In SnSe₂ each tin atom sits in an octahedron of six selenium atoms. The octahedra share edges to form Se–Sn–Se layers, strongly bonded within and held to one another mainly by dispersion forces. The two Raman modes treated here move only selenium: in $E_g$ the two Se planes of a layer slide against each other, in $A_{1g}$ they move apart and together.

**What was measured**

"Gate tunable WSe2/SnSe2 backward diode with ultrahigh reverse rectification ratio" (2018, arXiv:1802.00848) reports both modes from its own spectra.

| quantity, as the paper describes it | measured | unit | conditions | method | source |
| --- | --- | --- | --- | --- | --- |
| Raman mode: Eg | 110 | cm⁻¹ | – | Raman spectroscopy, 532 nm laser | this paper |
| Raman mode: A1g | 184.5 | cm⁻¹ | – | Raman spectroscopy, 532 nm laser | this paper |

The exfoliated SnSe₂ flake was 22.6 nm thick, some 37 layers, and lay on oxidised silicon under 4.7 nm of WSe₂. The SnSe₂ lines are reported from this junction, without a bare-flake value beside them. The WSe₂ peaks, at 251 and 258 cm$^{-1}$, are too far away to be confused with them. As recalled, the $A_{1g}$ line of SnSe₂ usually lies between 180 and 190 cm$^{-1}$. Reports of the weak $E_g$ line run from about 110 to several cm$^{-1}$ higher for bulk crystals, so the value here stands at the low end.

**The plan**

Zone-centre phonons need only forces in the small cell, so semilocal functionals are affordable. The difficulty is the layer spacing. PBE lacks dispersion and should leave the layers too far apart; D3(BJ) adds the missing attraction at almost no cost; LDA binds layers through an error that often imitates dispersion. Phonons with r2SCAN and rev-vdW-DF2 were also planned but did not finish in time.

The VASP run with PBE+D3(BJ) first relaxes the cell (`ISIF = 3`), then displaces the atoms (`IBRION = 6`). In the output, $E_g$ is the degenerate pair 5 and 6, and $A_{1g}$ is mode 2.

Input file:

```
=== INCAR.step1 ===
SYSTEM = SnSe2
PREC     = Accurate       ! precision mode
ENCUT    = 600            ! plane-wave cutoff, eV
EDIFF    = 1E-8           ! SCF threshold, eV
ISMEAR   = 0              ! smearing method
SIGMA    = 0.03           ! smearing width, eV
LREAL    = .False.        ! projectors in reciprocal space
LASPH    = .True.         ! aspherical terms in the spheres
NELM     = 80             ! most SCF steps
ALGO     = Normal         ! electronic algorithm
ISIF     = 3              ! what is computed and relaxed
LWAVE    = .False.        ! write WAVECAR
LCHARG   = .False.        ! write CHGCAR
GGA      = PE             ! functional
IVDW     = 12             ! dispersion correction
KPAR     = 2
IBRION   = 2              ! ionic algorithm
NSW      = 40             ! ionic steps
EDIFFG   = -0.002         ! ionic threshold
=== INCAR.step2 ===
SYSTEM = SnSe2
PREC     = Accurate       ! precision mode
ENCUT    = 600            ! plane-wave cutoff, eV
EDIFF    = 1E-8           ! SCF threshold, eV
ISMEAR   = 0              ! smearing method
SIGMA    = 0.03           ! smearing width, eV
LREAL    = .False.        ! projectors in reciprocal space
LASPH    = .True.         ! aspherical terms in the spheres
NELM     = 80             ! most SCF steps
ALGO     = Normal         ! electronic algorithm
ISIF     = 2              ! what is computed and relaxed
LWAVE    = .False.        ! write WAVECAR
LCHARG   = .False.        ! write CHGCAR
GGA      = PE             ! functional
IVDW     = 12             ! dispersion correction
KPAR     = 2
IBRION   = 6              ! ionic algorithm
NFREE    = 2
POTIM    = 0.015          ! step
NSW      = 1              ! ionic steps
=== KPOINTS ===
Automatic mesh
0
Gamma
  9 9 5
  0 0 0
=== POSCAR at the start ===
SnSe2
1.0
    3.8408446087      0.0000000000     -0.0000000000
   -1.9204223043      3.3262690031      0.0000000000
   -0.0000000000     -0.0000000000      6.0073279042
  Sn              Se
     1     2
Direct
     1.0000000000000000    0.0000000000000000    0.0000000000000000
     0.3333333332999970    0.6666666667000030    0.2655066399961811
     0.6666666667000030    0.3333333332999970    0.7344933600038188
=== PAW datasets ===
Sn_d Se (PBE set)
[the cell comes from an earlier relaxation]
```

Run as:

```
cp INCAR.step1 INCAR
mpirun -np 2 vasp_std > vasp.out
cp CONTCAR POSCAR
cp INCAR.step2 INCAR
mpirun -np 2 vasp_std > vasp.out
```

What it prints ([...] marks what is left out):

```
--- OSZICAR ---
[last line of the first step]
   2 F= -.12897702E+02 E0= -.12897702E+02  d E =-.313877E-05
--- OUTCAR ---
The static configuration has the point symmetry D_3d.
 Subroutine INISYM returns: Found 12 space group operations
 Found     50 irreducible k-points:
[...]
   1 f  =    7.209217 THz    45.296848 2PiTHz  240.473601 cm-1    29.814913 meV
   2 f  =    5.428118 THz    34.105868 2PiTHz  181.062512 cm-1    22.448880 meV
   3 f  =    4.252808 THz    26.721183 2PiTHz  141.858420 cm-1    17.588195 meV
   4 f  =    4.252808 THz    26.721183 2PiTHz  141.858420 cm-1    17.588195 meV
   5 f  =    3.700611 THz    23.251622 2PiTHz  123.439081 cm-1    15.304489 meV
   6 f  =    3.700611 THz    23.251622 2PiTHz  123.439081 cm-1    15.304489 meV
   7 f/i=    0.001885 THz     0.011841 2PiTHz    0.062862 cm-1     0.007794 meV
   8 f/i=    0.001885 THz     0.011841 2PiTHz    0.062862 cm-1     0.007794 meV
   9 f/i=    0.004335 THz     0.027236 2PiTHz    0.144593 cm-1     0.017927 meV
```

Time: 3.4 min of wall time (6.7 min of CPU time) on 2 MPI ranks of Intel Xeon 6975P-C (Granite Rapids), shared host; peak memory 0.63 GiB.

The LDA run changes the functional, the datasets and the starting cell, and drops the dispersion correction.

The input, as changes against the previous one (- removed, + added):

```diff
-INCAR.step1: GGA = PE
+INCAR.step1: GGA = CA
-INCAR.step1: IVDW = 12
-INCAR.step2: GGA = PE
+INCAR.step2: GGA = CA
-INCAR.step2: IVDW = 12
-POSCAR: 3.84084 0.00000 -0.00000
-POSCAR: -1.92042 3.32627 0.00000
-POSCAR: -0.00000 -0.00000 6.00733
+POSCAR: 3.80509 -0.00000 0.00000
+POSCAR: -1.90255 3.29531 0.00000
+POSCAR: 0.00000 0.00000 5.89062
-POSCAR: 1.00000 0.00000 0.00000
-POSCAR: 0.33333 0.66667 0.26551
-POSCAR: 0.66667 0.33333 0.73449
-PAW: Sn_d Se (PBE set)
+POSCAR: 0.00000 0.00000 0.00000
+POSCAR: 0.33333 0.66667 0.26784
+POSCAR: 0.66667 0.33333 0.73216
+PAW: Sn_d Se (LDA set)
```

Launched with:

```
cp INCAR.step1 INCAR
mpirun -np 2 vasp_std > vasp.out
cp CONTCAR POSCAR
cp INCAR.step2 INCAR
mpirun -np 2 vasp_std > vasp.out
```

Printed output ([...] marks what is left out):

```
--- OSZICAR ---
[last line of the first step]
   4 F= -.13793605E+02 E0= -.13793605E+02  d E =-.108844E-05
--- OUTCAR ---
The static configuration has the point symmetry D_3d.
 Subroutine INISYM returns: Found 12 space group operations
 Found     50 irreducible k-points:
   k-points           NKPTS =     50   k-points in BZ     NKDIM =     50   number of bands    NBANDS=     17
[...]
   1 f  =    7.259265 THz    45.611307 2PiTHz  242.143017 cm-1    30.021894 meV
   2 f  =    5.434177 THz    34.143941 2PiTHz  181.264634 cm-1    22.473940 meV
   3 f  =    4.346530 THz    27.310054 2PiTHz  144.984636 cm-1    17.975796 meV
   4 f  =    4.346530 THz    27.310054 2PiTHz  144.984636 cm-1    17.975796 meV
   5 f  =    3.820480 THz    24.004786 2PiTHz  127.437505 cm-1    15.800230 meV
   6 f  =    3.820480 THz    24.004786 2PiTHz  127.437505 cm-1    15.800230 meV
   7 f/i=    0.003215 THz     0.020199 2PiTHz    0.107232 cm-1     0.013295 meV
   8 f/i=    0.005445 THz     0.034210 2PiTHz    0.181615 cm-1     0.022517 meV
   9 f/i=    0.005445 THz     0.034210 2PiTHz    0.181615 cm-1     0.022517 meV
```

Time: 4.5 min of wall time (8.8 min of CPU time) on 2 MPI ranks of AMD EPYC 9R14 (Zen 4), shared host; peak memory 0.55 GiB.

In both, the three acoustic modes lie within 0.2 cm$^{-1}$ of zero, as they should; this is a basic check and does not show that the optical modes are converged. The PBE run used the same cutoff and mesh but needed 22 ionic steps, against 2 and 4 here, so its longer time is no measure of the functional.

**The comparison**

| quantity | unit | measured | LDA: value, miss | PBE+D3(BJ): value, miss | PBE: value, miss |
| --- | --- | --- | --- | --- | --- |
| Raman mode Eg | cm⁻¹ | 110 | 127.4, +17.4 (+15.9 %) | 123.4, +13.4 (+12.2 %) | 105.7, −4.3 (−4.0 %) |
| Raman mode A1g | cm⁻¹ | 184.5 | 181.3, −3.2 (−1.8 %) | 181.1, −3.4 (−1.9 %) | 175.9, −8.6 (−4.6 %) |
| CPU time of the runs behind the values | min |  | 8.8 (EPYC 9R14) | 6.7 (Xeon 6975P) | 48 (Xeon 8259CL) |

**Hits and misses**

The calculations have static, harmonic nuclei and no spin–orbit coupling. The latter should matter little for these modes. Warming typically lowers optical modes by 1 to 3 %, so a sound harmonic value should lie slightly above a measurement at room temperature, which is assumed here because the paper gives no temperature for these spectra. That covers only a small part of the $E_g$ excess in LDA and PBE+D3(BJ), and it makes every $A_{1g}$ value, already low, somewhat worse.

The relaxed cells show a larger fault. Against a reference $c$ of 6.136 Å, the median of four database entries, LDA gives 5.891, PBE+D3(BJ) 6.007 and PBE 6.933 Å. The volume in PBE+D3(BJ) is only 0.6 % too small, but this flatters it: the empty gap between layers is 2.817 Å, and 2.735 Å in LDA, where the axes and bond length of the deposited cell imply roughly 3.1 Å. Both methods draw the layers too close, far beyond what thermal expansion allows.

The electronic response changes with the spacing. The out-of-plane high-frequency dielectric constant is 13 to 16 in these two cells and 4.9 in PBE. Since PBE and PBE+D3(BJ) treat the electrons identically, their difference here comes from geometry alone. Neighbouring Se planes also slide against each other in $E_g$, so closer contact should stiffen it. The facing planes move against each other in $A_{1g}$ too, however, and that mode rises much less from PBE to PBE+D3(BJ), so this simple picture is incomplete. The short gap is a failure of the two methods for this crystal, at the settings used. That it causes the high $E_g$ values is argued from the cells rather than isolated by a run; PBE+D3(BJ) phonons in the measured cell would test it.

An $E_g$ error of 16 % is still unusually large for LDA. The 9 × 9 × 5 mesh misses the L point, where the paper places the conduction-band minimum; the LDA gap is only 0.29 eV on this mesh and 0.23 eV on a 15 × 15 × 7 mesh that also misses L. If the close layers nearly shut the gap there, another mesh could shift the result.

PBE comes nearest for $E_g$, but its phonon run let $c$ grow further, to 6.979 Å, about 14 % too long, so this is no success of its geometry. Nor is the order secure: a line 5 cm$^{-1}$ above the measured one would lie nearer to PBE+D3(BJ).

For $A_{1g}$, Sn–Se bonds longer than the deposited 2.68 Å at every level (2.705 to 2.747 Å) probably soften the mode. Why LDA and PBE+D3(BJ) then agree so closely, despite different bonds and gaps, remains open.

The paper describes SnSe₂ as degenerately n-doped. Added electrons would probably soften both modes, which helps with the high $E_g$ values but not with the low $A_{1g}$ ones.

**The setting that mattered most**

That setting is `IVDW = 12`, which switches on the dispersion correction. It takes $E_g$ from 105.7 to 123.4 cm$^{-1}$, past the measured 110, just as it takes $c$ from far too long to too short. $A_{1g}$ rises only from 175.9 to 181.1 cm$^{-1}$ and stays below experiment.
